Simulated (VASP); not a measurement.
# GaAg3 (R-3m) in VASP: a series of runs

The runs below take GaAg3 through single point, with r2SCAN.

All numbers are computed with VASP 6.6.1; they aren't measurements. Logs are shortened: lines on timing, memory, paths and dates and some standing lists are left out, and cuts for length are marked.

### 1 The cell of the first run

It takes space group R-3m (No. 166, trigonal). Conventional cell: a = 5.743 Å, b = 5.743 Å, c = 7.140 Å, α = 90.00°, β = 90.00°, γ = 120.00°. Ga (site symmetry -3m) has 12 Ag at 2.87 to 2.90 Å within 3.8 Å. Ag (site symmetry 2/m) has 4 Ga at 2.87 to 2.90 Å and 8 Ag at 2.87 to 2.90 Å within 3.8 Å.

### 2 Single point, r2SCAN

File POSCAR:

```
GaAg3
1.0
    4.0812950000      0.0204064750      0.0204064750
    0.0204064750      4.0812950000      0.0204064750
    0.0204064750      0.0204064750      4.0812950000
Ga Ag
1 3
Direct
    0.0000000000      0.0000000000      0.0000000000
    0.5000000000      0.0000000000      0.5000000000
    0.0000000000      0.5000000000      0.5000000000
    0.5000000000      0.5000000000      0.0000000000
```

File INCAR.step1:

```
PREC = Accurate
ENCUT = 520
ISMEAR = 1
SIGMA = 0.01
LREAL = F
LASPH = T
NELM = 100
NBANDS = 31
GGA = PE
ALGO = Normal
EDIFF = 1E-4
LWAVE = T
LCHARG = F
```

File INCAR.step2:

```
PREC = Accurate
ENCUT = 520
EDIFF = 1E-6
ISMEAR = 1
SIGMA = 0.01
LREAL = F
LASPH = T
NELM = 100
ALGO = Normal
ISIF = 2
LWAVE = F
LCHARG = T
METAGGA = R2SCAN
LMIXTAU = T
LELF = T
LVHAR = T
NBANDS = 31
ISTART = 1
```

File KPOINTS:

```
regular mesh
0
Gamma
  9 9 9
```

Potentials or basis: VASP PAW PBE potentials, release 64 (Ga_d, Ag).

The run is started by

```
cat potpaw_PBE.64/Ga_d/POTCAR potpaw_PBE.64/Ag/POTCAR > POTCAR
cp INCAR.step1 INCAR
mpirun -np 1 vasp_std > vasp.out
cp INCAR.step2 INCAR
mpirun -np 1 vasp_std > vasp.out
```

OUTCAR:

```text
PREC = Accurate
   ENCUT = 520
   EDIFF = 1E-6
   ISMEAR = 1
   LREAL = F
   LASPH = T
   NELM = 100
   ISIF = 2
   METAGGA = R2SCAN
   ISTART = 1

 ion  position               nearest neighbor table
   1  0.000  0.000  0.000-   2 2.87   3 2.87   3 2.87   4 2.87   2 2.87   4 2.87   3 2.90   2 2.90
                             3 2.90   2 2.90   4 2.90   4 2.90
   2  0.500  0.000  0.500-   1 2.87   4 2.87   3 2.87   4 2.87   1 2.87   3 2.87   4 2.90   1 2.90
                             4 2.90   1 2.90   3 2.90   3 2.90
   3  0.000  0.500  0.500-   1 2.87   4 2.87   1 2.87   2 2.87   2 2.87   4 2.87   1 2.90   1 2.90
                             4 2.90   4 2.90   2 2.90   2 2.90
   4  0.500  0.500  0.000-   2 2.87   3 2.87   1 2.87   2 2.87   1 2.87   3 2.87   2 2.90   2 2.90
                             3 2.90   3 2.90   1 2.90   1 2.90

  LATTYP: Found a trigonal (rhomboedric) cell.
 ALAT       =     4.0813970311
 COS(alpha) =     0.0100244988

  Lattice vectors:

 A1 = (   4.0812950000,   0.0204064750,   0.0204064750)
 A2 = (   0.0204064750,   4.0812950000,   0.0204064750)
 A3 = (   0.0204064750,   0.0204064750,   4.0812950000)

Analysis of symmetry for initial positions (statically):
=====================================================================
 Subroutine PRICEL returns:
 Original cell was already a primitive cell.

 Routine SETGRP: Setting up the symmetry group for a
 trigonal (rhombohedral) supercell.

 Subroutine GETGRP returns: Found 12 space group operations
 (whereof 12 operations were pure point group operations)
 out of a pool of 12 trial point group operations.

The static configuration has the point symmetry D_3d.

Analysis of symmetry for dynamics (positions and initial velocities):
=====================================================================
 Subroutine PRICEL returns:
 Original cell was already a primitive cell.

 Routine SETGRP: Setting up the symmetry group for a
 trigonal (rhombohedral) supercell.

 Subroutine GETGRP returns: Found 12 space group operations
 (whereof 12 operations were pure point group operations)
 out of a pool of 12 trial point group operations.

The dynamic configuration has the point symmetry D_3d.

 Subroutine INISYM returns: Found 12 space group operations
 (whereof 12 operations are pure point group operations),
 and found     1 'primitive' translations

----------------------------------------------------------------------------------------

                                     Primitive cell

  volume of cell :      67.9769

  direct lattice vectors                    reciprocal lattice vectors
     4.081295000  0.020406475  0.020406475     0.245032460 -0.001219067 -0.001219067
     0.020406475  4.081295000  0.020406475    -0.001219067  0.245032460 -0.001219067
     0.020406475  0.020406475  4.081295000    -0.001219067 -0.001219067  0.245032460

  length of vectors
     4.081397031  4.081397031  4.081397031     0.245038525  0.245038525  0.245038525

  position of ions in fractional coordinates (direct lattice)
     0.000000000  0.000000000  0.000000000
     0.500000000  1.000000000  0.500000000
     1.000000000  0.500000000  0.500000000
     0.500000000  0.500000000  1.000000000

  ion indices of the primitive-cell ions
   primitive index   ion index
                 1           1
                 2           2
                 3           3
                 4           4

----------------------------------------------------------------------------------------

 KPOINTS: regular mesh

Automatic generation of k-mesh.
 Grid dimensions read from file:
 generate k-points for:    9    9    9

 Generating k-lattice:

  Cartesian coordinates                     Fractional coordinates (reciprocal lattice)
     0.027225829 -0.000135452 -0.000135452     0.111111111 -0.000000000  0.000000000
    -0.000135452  0.027225829 -0.000135452    -0.000000000  0.111111111  0.000000000
    -0.000135452 -0.000135452  0.027225829     0.000000000  0.000000000  0.111111111

  Length of vectors
     0.027226503  0.027226503  0.027226503

  Shift w.r.t. Gamma in fractional coordinates (k-lattice)
     0.000000000  0.000000000  0.000000000

 Subroutine IBZKPT returns following result:
 ===========================================

 Found     85 irreducible k-points:

 Following reciprocal coordinates:
            Coordinates               Weight
  0.000000  0.000000  0.000000      1.000000
  0.111111 -0.000000 -0.000000      6.000000
  0.222222 -0.000000  0.000000      6.000000
  0.333333 -0.000000 -0.000000      6.000000
  0.444444 -0.000000  0.000000      6.000000
  0.111111  0.111111 -0.000000      6.000000
[... 16 lines left out ...]
 -0.333333  0.333333  0.000000      6.000000
  0.444444  0.444444 -0.000000      6.000000
 [... further k-points ...]
   k-points           NKPTS =     85   k-points in BZ     NKDIM =     85   number of bands    NBANDS=     31
   number of dos      NEDOS =    301   number of ions     NIONS =      4
   total plane-waves  NPLWV =  27000
   dimension x,y,z NGX =    30 NGY =   30 NGZ =   30
   dimension x,y,z NGXF=    60 NGYF=   60 NGZF=   60
   ions per type =               1   3
   NGX,Y,Z   is equivalent  to a cutoff of  12.22, 12.22, 12.22 a.u.
   NGXF,Y,Z  is equivalent  to a cutoff of  24.44, 24.44, 24.44 a.u.
 SYSTEM =  unknown system
   PREC   = accura    normal or accurate (medium, high low for compatibility)
   ISTART =      1    job   : 0-new  1-cont  2-samecut
   ICHARG =      0    charge: 1-file 2-atom 10-const
   ISPIN  =      1    spin polarized calculation?
   LNONCOLLINEAR =      F non collinear calculations
   LSORBIT =      F    spin-orbit coupling
   LASPH  =      T    aspherical Exc in radial PAW
   ENCUT  =  520.0 eV  38.22 Ry    6.18 a.u.   7.59  7.59  7.59*2*pi/ulx,y,z
   NELM   =    100;   NELMIN=  2; NELMDL=  0     # of ELM steps
   EDIFF  = 0.1E-05   stopping-criterion for ELM
   LREAL  =      F    real-space projection
   EDIFFG = 0.1E-04   stopping-criterion for IOM
   NSW    =      0    number of steps for IOM
   IBRION =     -1    ionic relax: 0-MD 1-quasi-New 2-CG
   NFREE  =      0    steps in history (QN), initial steepest desc. (CG)
   ISIF   =      2    stress and relaxation
   ISYM   =      2    0-nonsym 1-usesym 2-fastsym
   POTIM  = 0.5000    time-step for ionic-motion
   TEBEG  =    0.0;   TEEND  =   0.0 temperature during run
   PSTRESS=    0.0 pullay stress
   NELECT =      46.0000    total number of electrons
   NUPDOWN=      -1.0000    fix difference up-down
   EMIN   =  10.00;   EMAX   =-10.00  energy-range for DOS
   EFERMI =   0.00;   METHOD = LEGACY
   ISMEAR =     1;   SIGMA  =   0.01  broadening in eV -4-tet -1-fermi 0-gaus
   EFERMI_NEDOS =   21; number of points for ismear=-14 and -15
   IALGO  =     38    algorithm
   IMIX   =      4    mixing-type and parameters
     AMIX     =   0.40;   BMIX     =  1.00
     AMIX_MAG =   1.60;   BMIX_MAG =  1.00
  volume/ion in A,a.u.               =      16.99       114.68
  Fermi-wavevector in a.u.,A,eV,Ry     =   1.437276  2.716058 28.106416  2.065763
  Thomas-Fermi vector in A             =   2.556372
   LORBIT       =      0    0 simple, 1 ext, 2 COOP (PROOUT), +10 PAW based schemes
   METAGGA = R2SCAN    functional components
   LHFCALC =     F    Hartree Fock is set to
   AEXX    =    0.0000 exact exchange contribution
   IVDW    =     0    specifies the selected vdW correction
   LEPSILON=     F    determine dielectric tensor
   LRPA    =     F    only Hartree local field effects (RPA)
 non-spin polarized calculation
 Methfessel and Paxton  Order N= 1 SIGMA  =   0.01
  energy-cutoff  :      520.00
  volume of cell :       67.98
 maximum number of plane-waves:      1851
   NGX = 15   NGY = 15   NGZ = 15

 number of electron      46.0000023 magnetization

 Free energy of the ion-electron system (eV)
  ---------------------------------------------------
  ext. energy  EPLUGINS =         0.00000000
  ---------------------------------------------------
  free energy    TOTEN  =       -75.39278341 eV

  energy without entropy =      -75.39273157  energy(sigma->0) =      -75.39276613

 E-fermi :   8.2911     XC(G=0): -13.0027

 val. band max:        8.2755394636   @ k =   0.4444   0.3333  -0.0000
 cond. band min:       8.2924022993   @ k =   0.4444   0.2222   0.0000
 fundamental gap:      0.0168628357
 Fermi energy:         8.2910905979

 k-point     1 :       0.0000    0.0000    0.0000
  band No.  band energies     occupation
      1      -7.4447      2.00000
      2      -7.4447      2.00000
      3      -7.4362      2.00000
      4      -7.4343      2.00000
      5      -7.4343      2.00000
      6      -1.7268      2.00000
[... 23 lines left out ...]
     30      16.5374      0.00000
     31      19.0525      0.00000

 k-point     2 :       0.1111   -0.0000   -0.0000
  band No.  band energies     occupation
      1      -7.4436      2.00000
      2      -7.4412      2.00000
      3      -7.4355      2.00000
      4      -7.4336      2.00000
      5      -7.4333      2.00000
      6      -1.6075      2.00000
[... 23 lines left out ...]
     30      16.3854      0.00000
     31      18.4963      0.00000

 k-point     3 :       0.2222   -0.0000    0.0000
  band No.  band energies     occupation
      1      -7.4407      2.00000
      2      -7.4343      2.00000
      3      -7.4325      2.00000
      4      -7.4313      2.00000
      5      -7.4309      2.00000
      6      -1.2596      2.00000
[... 23 lines left out ...]
     30      16.5385      0.00000
     31      17.3162      0.00000

 k-point     4 :       0.3333   -0.0000   -0.0000
  band No.  band energies     occupation
      1      -7.4375      2.00000
      2      -7.4331      2.00000
      3      -7.4290      2.00000
      4      -7.4282      2.00000
      5      -7.4220      2.00000
      6      -0.7260      2.00000
[... 635 lines left out ...]
     30      16.8673      0.00000
     31      18.4423      0.00000

 k-point    23 :      -0.3333    0.3333    0.0000
  band No.  band energies     occupation
      1      -7.4371      2.00000
      2      -7.4289      2.00000
      3      -7.4269      2.00000
      4      -7.4267      2.00000
      5      -7.4088      2.00000
      6       0.0239      2.00000
[... 23 lines left out ...]
     30      16.3730      0.00000
     31      18.6237      0.00000

 k-point    24 :       0.4444    0.4444   -0.0000
  band No.  band energies     occupation
      1      -7.4430      2.00000
      2      -7.4270      2.00000
      3      -7.4260      2.00000
      4      -7.4240      2.00000
      5      -7.3990      2.00000
      6       0.4945      2.00000
[... 23 lines left out ...]
     30      16.2907      0.00000
     31      17.4117      0.00000

 [... further k-points ...]

------------------------ aborting loop because EDIFF is reached ----------------------------------------

  FORCE on cell =-STRESS in cart. coord.  units (eV):
  Direction    XX          YY          ZZ          XY          YZ          ZX
  --------------------------------------------------------------------------------------
  -------------------------------------------------------------------------------------
  Total       -0.1094107     -0.1094107     -0.1094107     -0.1218277     -0.1218277     -0.1218277
  in kB       -2.5787476     -2.5787476     -2.5787476     -2.8714097     -2.8714097     -2.8714097
  external PRESSURE =      -2.5787476 kB  Pullay stress =       0.0000000 kB

 VOLUME and BASIS-vectors are now :
 -----------------------------------------------------------------------------
  energy-cutoff  :      520.00
  volume of cell :       67.98
      direct lattice vectors                 reciprocal lattice vectors
     4.081295000  0.020406475  0.020406475     0.245032460 -0.001219067 -0.001219067
     0.020406475  4.081295000  0.020406475    -0.001219067  0.245032460 -0.001219067
     0.020406475  0.020406475  4.081295000    -0.001219067 -0.001219067  0.245032460

 POSITION                                       TOTAL-FORCE (eV/Angst)
 -----------------------------------------------------------------------------------
      0.00000      0.00000      0.00000        -0.000000     -0.000000      0.000000
      2.05085      0.02041      2.05085        -0.000000     -0.000000     -0.000000
      0.02041      2.05085      2.05085         0.000000      0.000000      0.000000
      2.05085      2.05085      0.02041         0.000000      0.000000      0.000000
 -----------------------------------------------------------------------------------
    total drift:                                0.000000      0.000000     -0.000000

  FREE ENERGIE OF THE ION-ELECTRON SYSTEM (eV)
  ---------------------------------------------------
  free  energy   TOTEN  =       -75.3927834058 eV

  energy  without entropy=      -75.3927315741  energy(sigma->0) =      -75.39276613
```

Run time: 3.9 min. Hardware: 1 thread of Intel Xeon 6975P-C (Granite Rapids), shared host; peak memory 0.28 GiB.

What came out:

```yaml
Free_energy: -75.3928 eV
Pressure: -0.3 GPa
Band_gap_on_the_k_mesh: zero (bands 23 and 24 overlap by 3.97 eV)
```

Caveat: the PAW data sets were made with another functional, which shifts forces and pressure a little.

(Continued in part 2 of 2.)

The gap in the log of VASP goes by the Fermi energy; the results here count the filled bands.